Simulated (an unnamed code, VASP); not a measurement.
# Cross-check of PbC2 between VASP and the unnamed code, part 2 of 2

Wanted: the spread between two codes on one cell, functional and k mesh. The cell is invented: As first built, before any earlier steps moved the atoms (in the runner's words): it takes the CaC2 structure with some of its atoms replaced by other elements, volume scaled by an estimate. It may not be a known or stable phase. The cell is taken from a series of VASP runs on this material, whose earlier steps may have relaxed, scaled or displaced it; both programs get it as it stands.

VASP 6.6.1 and the unnamed code.

So far: The starting structure; the unnamed code: band structure, PBE-EpsX with an exact-exchange share of 0.14.

**3. VASP: band structure, PBE-EpsX with an exact-exchange share of 0.14**

Level of this step: PBE-EpsX, exact-exchange share 1/7.131; plane waves and PAW (Pb_d, C); invented cell (VASP).

The same cell, functional, mesh and smearing now go to VASP, with its own data sets and cutoff.

Lines of VASP's logs that name or quote its potential files are left out.

The run reads the wave functions of an earlier VASP run, which isn't shown here.

Contents of INCAR:

```
SYSTEM = PbC2
PREC = Accurate
ENCUT = 520
EDIFF = 1E-06
NELM = 100
ISMEAR = 0
SIGMA = 0.02
LREAL = .FALSE.
ALGO = Normal
LHFCALC = .TRUE.
AEXX = 0.14
GGA = PE
LASPH = .TRUE.
PRECFOCK = Fast
HFRCUT = -1
LORBIT = 11
LWAVE = .FALSE.
LCHARG = .FALSE.
KPAR = 4
```

Contents of POSCAR:

```
PbC2
1.0
   -2.0641848795      2.0641848795      3.3773085415
    2.0641848795     -2.0641848795      3.3773085415
    2.0641848795      2.0641848795     -3.3773085415
Pb C
1 2
Direct
    0.0000000000      0.0000000000      0.0000000000
    0.5940435273      0.5940435273      0.0000000000
    0.4059564727      0.4059564727      0.0000000000
```

Contents of KPOINTS:

```
Automatic mesh
0
Gamma
5 5 5
0 0 0
```

Contents of KPOINTS_OPT:

```
Line mode
6
Line-mode
Reciprocal
  0.00000000   0.00000000   0.00000000 GAMMA
  0.00000000   0.00000000   0.50000000 X

  0.00000000   0.00000000   0.50000000 X
 -0.18677800   0.18677800   0.50000000 Y

 -0.18677800   0.18677800   0.50000000 Y
 -0.34338900   0.34338900   0.34338900 S

 -0.34338900   0.34338900   0.34338900 S
  0.00000000   0.00000000   0.00000000 GAMMA

  0.00000000   0.00000000   0.00000000 GAMMA
  0.50000000   0.50000000  -0.50000000 Z

  0.50000000   0.50000000  -0.50000000 Z
  0.34338900   0.65661100  -0.34338900 S1

  0.34338900   0.65661100  -0.34338900 S1
  0.00000000   0.50000000   0.00000000 N

  0.00000000   0.50000000   0.00000000 N
  0.25000000   0.25000000   0.25000000 P

  0.25000000   0.25000000   0.25000000 P
  0.50000000   0.50000000  -0.18677800 Y1

  0.50000000   0.50000000  -0.18677800 Y1
  0.50000000   0.50000000  -0.50000000 Z

  0.00000000   0.00000000   0.50000000 X
  0.25000000   0.25000000   0.25000000 P
```

The projector-augmented-wave data sets are Pb_d and C (PBE family, release 64).

On the command line:

```console
mpirun -np 4 vasp_std
```

Numbers of over 12 decimals in the logs are rounded to 6 here.

The program printed:

```text
[banner, memory and clock lines left out]
running    4 mpi-ranks, on    1 nodes
 distrk:  each k-point on    1 cores,    4 groups
 distr:  one band on    1 cores,    1 groups

 POSCAR found type information on POSCAR PbC
 POSCAR found :  2 types and       3 ions
 LDA part: xc-table for (Slater+PW92), standard interpolation
 found WAVECAR, reading the header
 POSCAR, INCAR and KPOINTS ok, starting setup
 FFT: planning ... GRIDC
 FFT: planning ... GRID_SOFT
 FFT: planning ... GRID
 HFRCUT set to (new)   11.976128
 reading WAVECAR
 the WAVECAR file was read successfully
 initial charge from wavefunction
 entering main loop
       N       E                     dE             d eps       ncg     rms          rms(c)
DAV:   1    -0.209138304195E+02   -0.20914E+02   -0.22902E-01   666   0.522E+00    0.390E-01
DAV:   2    -0.209159185554E+02   -0.20881E-02   -0.14118E-02   764   0.869E-01    0.235E-01
DAV:   3    -0.209157663559E+02    0.15220E-03   -0.57941E-04   866   0.267E-01    0.134E-01
DAV:   4    -0.209156975375E+02    0.68818E-04   -0.83025E-05   815   0.992E-02    0.767E-02
DAV:   5    -0.209156805580E+02    0.16980E-04   -0.20705E-05   715   0.478E-02    0.437E-02
DAV:   6    -0.209156759477E+02    0.46103E-05   -0.37078E-06   687   0.231E-02    0.249E-02
DAV:   7    -0.209156749919E+02    0.95586E-06   -0.10990E-06   361   0.128E-02
   1 F= -.20915675E+02 E0= -.20915675E+02  d E =-.142853E-18
 Start KPOINTS_OPT (optional k-point list driver)
k-point batch [1-18\66]
       N       E                     dE             ncg
DAV:   1     0.646309683618E+03   -0.10326E+05      548
DAV:   2    -0.272558817780E+04   -0.33719E+04      631
DAV:   3    -0.303826889331E+04   -0.31268E+03      666
DAV:   4    -0.305060423408E+04   -0.12335E+02      713
DAV:   5    -0.305089901699E+04   -0.29478E+00      795
DAV:   6    -0.305091353428E+04   -0.14517E-01      884
DAV:   7    -0.305091369548E+04   -0.16120E-03      780
DAV:   8    -0.305091369712E+04   -0.16365E-05      623
DAV:   9    -0.305091369737E+04   -0.25079E-06      606
[...]
k-point batch [55-66\66]
       N       E                     dE             ncg
DAV:   1     0.491228838613E+04   -0.83072E+04      360
DAV:   2     0.268292297373E+04   -0.22294E+04      423
DAV:   3     0.247470786023E+04   -0.20822E+03      409
DAV:   4     0.246543550272E+04   -0.92724E+01      481
DAV:   5     0.246517268031E+04   -0.26282E+00      584
DAV:   6     0.246516655236E+04   -0.61279E-02      568
DAV:   7     0.246516648500E+04   -0.67355E-04      584
DAV:   8     0.246516648424E+04   -0.76635E-06      432
```

From OUTCAR (step 3):

```text
ion  position               nearest neighbor table
   1  0.000  0.000  0.000-   2 2.74   3 2.74   2 2.99   3 2.99   2 2.99   2 2.99   2 2.99   3 2.99
                             3 2.99   3 2.99
   2  0.594  0.594  0.000-   3 1.27   1 2.74   1 2.99   1 2.99   1 2.99   1 2.99
   3  0.406  0.406  0.000-   2 1.27   1 2.74   1 2.99   1 2.99   1 2.99   1 2.99

  LATTYP: Found a body centered tetragonal cell.
 ALAT       =     4.1283697590
 C/A-ratio  =     1.6361463428

 Subroutine GETGRP returns: Found 16 space group operations
 (whereof 16 operations were pure point group operations)

The static configuration has the point symmetry D_4h.

 Found     18 irreducible k-points:

   k-points           NKPTS =     18   k-points in BZ     NKDIM =    125   number of bands    NBANDS=     15

   dimension x,y,z NGX =    36 NGY =   36 NGZ =   36
   dimension x,y,z NGXF=    72 NGYF=   72 NGZF=   72

   ENCUT  =  520.0 eV  38.22 Ry    6.18 a.u.   8.30  8.30  8.30*2*pi/ulx,y,z

   NELECT =      22.0000    total number of electrons

 k-points in reciprocal lattice and weights: Automatic mesh
   0.00000000  0.00000000  0.00000000       0.008
   0.20000000  0.00000000  0.00000000       0.064
   0.40000000  0.00000000 -0.00000000       0.064
   0.20000000  0.20000000  0.00000000       0.064
   0.40000000  0.20000000 -0.00000000       0.128
  -0.40000000  0.20000000  0.00000000       0.128
  -0.20000000  0.20000000  0.00000000       0.032
   0.40000000  0.40000000 -0.00000000       0.064
  -0.40000000  0.40000000  0.00000000       0.032
[...]
-0.40000000  0.40000000  0.40000000       0.032
  -0.40000000 -0.40000000  0.40000000       0.016

  exchange ACFDT corr.  =         0.00000000  see jH, gK, PRB 81, 115126

 average (electrostatic) potential at core
       1 -89.7171       2 -47.6071       3 -47.6071

 E-fermi :   3.1941

 k-point     1 :       0.0000    0.0000    0.0000
  band No.  band energies     occupation
    ...
      7      -4.6318      2.00000
      8      -0.8625      2.00000
      9       0.7268      2.00000
     10       0.7268      2.00000
     11       3.0751      2.00000
     12       7.9392      0.00000
     13       8.1222      0.00000
     14       8.1222      0.00000
     15       9.7015      0.00000

 k-point     2 :       0.2000    0.0000    0.0000
  band No.  band energies     occupation
    ...
      7      -4.9039      2.00000
      8      -0.8048      2.00000
      9       0.7078      2.00000
     10       0.8202      2.00000
     11       2.5438      2.00000
     12       7.2387      0.00000
     13       7.9637      0.00000
     14       8.0470      0.00000
     15       9.3364      0.00000

 k-point     3 :       0.4000    0.0000   -0.0000
  band No.  band energies     occupation
    ...
      7      -5.3375      2.00000
      8      -0.6356      2.00000
      9       0.1556      2.00000
     10       1.0028      2.00000
     11       2.4301      2.00000
     12       6.0753      0.00000
     13       7.2292      0.00000
     14       7.4502      0.00000
     15       9.9059      0.00000

  energy-cutoff  :      520.00
  volume of cell :       57.56
      direct lattice vectors                 reciprocal lattice vectors
    -2.064184879  2.064184879  3.377308542     0.000000000  0.242226365  0.148046882
     2.064184879 -2.064184879  3.377308542     0.242226365  0.000000000  0.148046882
     2.064184879  2.064184879 -3.377308542     0.242226365  0.242226365  0.000000000

 POSITION                                       TOTAL-FORCE (eV/Angst)
 -----------------------------------------------------------------------------------
      0.00000      0.00000      0.00000        -0.000000     -0.000000      0.000000
      0.00000      0.00000      4.01254         0.000000      0.000000     -0.478700
      0.00000      0.00000      2.74208        -0.000000     -0.000000      0.478700
 -----------------------------------------------------------------------------------
    total drift:                                0.000000      0.000000     -0.000000

  FREE ENERGIE OF THE ION-ELECTRON SYSTEM (eV)
  ---------------------------------------------------
  free  energy   TOTEN  =       -20.9156749919 eV

  energy  without entropy=      -20.9156749919  energy(sigma->0) =      -20.91567499

 total charge
# of ion       s       p       d       tot
------------------------------------------
    1        1.547   0.392   9.847  11.785
    2        0.947   1.521   0.000   2.468
    3        0.947   1.521   0.000   2.468
--------------------------------------------------
tot          3.441   3.433   9.847  16.721

[... 3 further parts left out ...]
```

**4. Comparison**

Known differences besides the potentials themselves: exact exchange at q = 0 is treated differently, which shows on coarse meshes; VASP keeps PBE cores, the unnamed code makes them for the functional; the cutoff is 420 eV in the unnamed code and 520 eV in VASP; VASP takes a coarser grid for exact exchange (PRECFOCK = Fast). Total energies have different zeros and are not compared.

Compared:

```
                     quantity  unnamed  VASP  difference
gap over the path points (eV)   2.531  2.533      -0.002
```

Forces (eV/Å; atoms numbered as in POSCAR):

| atom | unnamed code x, y, z | VASP x, y, z |
| --- | --- | --- |
| Pb1 | 0.000, 0.000, 0.000 | 0.000, 0.000, 0.000 |
| C2 | 0.000, 0.000, -0.607 | 0.000, 0.000, -0.479 |
| C3 | 0.000, 0.000, 0.607 | 0.000, 0.000, 0.479 |

Levels at points of the path, from each program's valence-band top (eV; 4 filled, then empty):

```csv
k (reciprocal lattice),unnamed code,VASP
0.000 0.000 0.000,-4.16 -2.56 -2.56 -0.22 4.65 4.83,-4.15 -2.56 -2.56 -0.21 4.65 4.83
0.000 0.000 0.500,-5.17 -4.88 -3.62 -0.66 3.02 5.72,-5.17 -4.88 -3.63 -0.65 3.02 5.72
-0.187 0.187 0.500,-5.72 -4.46 -2.21 -0.67 3.57 4.16,-5.71 -4.47 -2.21 -0.67 3.57 4.16
-0.343 0.343 0.343,-6.14 -2.79 -2.09 -1.23 4.19 4.27,-6.14 -2.80 -2.10 -1.23 4.19 4.27
-0.137 0.137 0.137,-4.55 -2.29 -2.26 0.00 3.35 3.87,-4.54 -2.29 -2.27 0.00 3.35 3.87
0.000 0.000 0.000,-4.16 -2.56 -2.56 -0.22 4.65 4.83,-4.15 -2.56 -2.56 -0.21 4.65 4.83
0.500 0.500 -0.500,-6.74 -3.39 -3.39 -0.88 6.12 6.49,-6.73 -3.40 -3.40 -0.87 6.12 6.49
0.343 0.657 -0.343,-6.14 -2.79 -2.09 -1.23 4.19 4.27,-6.14 -2.80 -2.10 -1.23 4.19 4.27
0.000 0.500 0.000,-3.85 -3.31 -2.24 -0.79 2.53 3.78,-3.85 -3.31 -2.25 -0.80 2.53 3.78
0.250 0.250 0.250,-4.32 -4.32 -3.35 -2.73 4.24 4.24,-4.32 -4.32 -3.34 -2.73 4.24 4.24
```

The forces differ by 60 meV/Å r.m.s., which is 26.7 % of the r.m.s. force of 0.23 eV/Å (both taken over all components). Among the levels compared at these points, filled levels agree within 10 meV and empty ones within 4 meV.

**5. Further runs**

Further runs change the set-up of one program: the unnamed code's method, potentials or start, or VASP's data sets, cutoff or form of LDA. The table gives the unnamed code less VASP for each quantity, since a change that brings one quantity closer may part another.

```
                                        run  r.m.s. force difference (meV/Å)  gap over the path points (eV)
                                   as above                               60                        -0.0020
                       cores kept as stored                               65                        -0.0018
norm-conserving potentials (cutoff 1116 eV)                              6.9                         -0.031
```

Wall times of the further runs, in the table's order: the unnamed code 32 s and the unnamed code 1.7 min, on 4 threads of Intel Xeon Platinum 8375C at 2.90GHz (Ice Lake), shared host.

**6. Results**

```yaml
r_m_s_force_difference_band_structure_pbe_epsx_with_an_exact_exchange_share_of_0p14: 27 % of the r.m.s. force
```

**Reading.** The r.m.s. force difference is 27 % of the r.m.s. force (band structure, PBE-EpsX with an exact-exchange share of 0.14), beyond the 3 % picked in this series as the mark of a large difference. Band structure, PBE-EpsX with an exact-exchange share of 0.14, norm-conserving potentials (cutoff 1116 eV): r.m.s. force difference goes from 60 to 6.9 meV/Å; the difference in gap over the path points goes from -0.0020 to -0.031 eV. 1 further run of this series is not shown here. How closely two codes agree says nothing of how well the functional describes the real material.

[Lines on the potential files, build, host, timing and source positions are cut from VASP's logs without a mark.]

[Logs are printed without paths, hosts, clocks, repeated set-up lines and the standing remarks that a program may print on its own settings, such as how far it seeks lower states.]

[Hosts, paths, dates, database ids (printed as entryN), source tags and the programs' standing remarks are cut or masked in the printed files.]
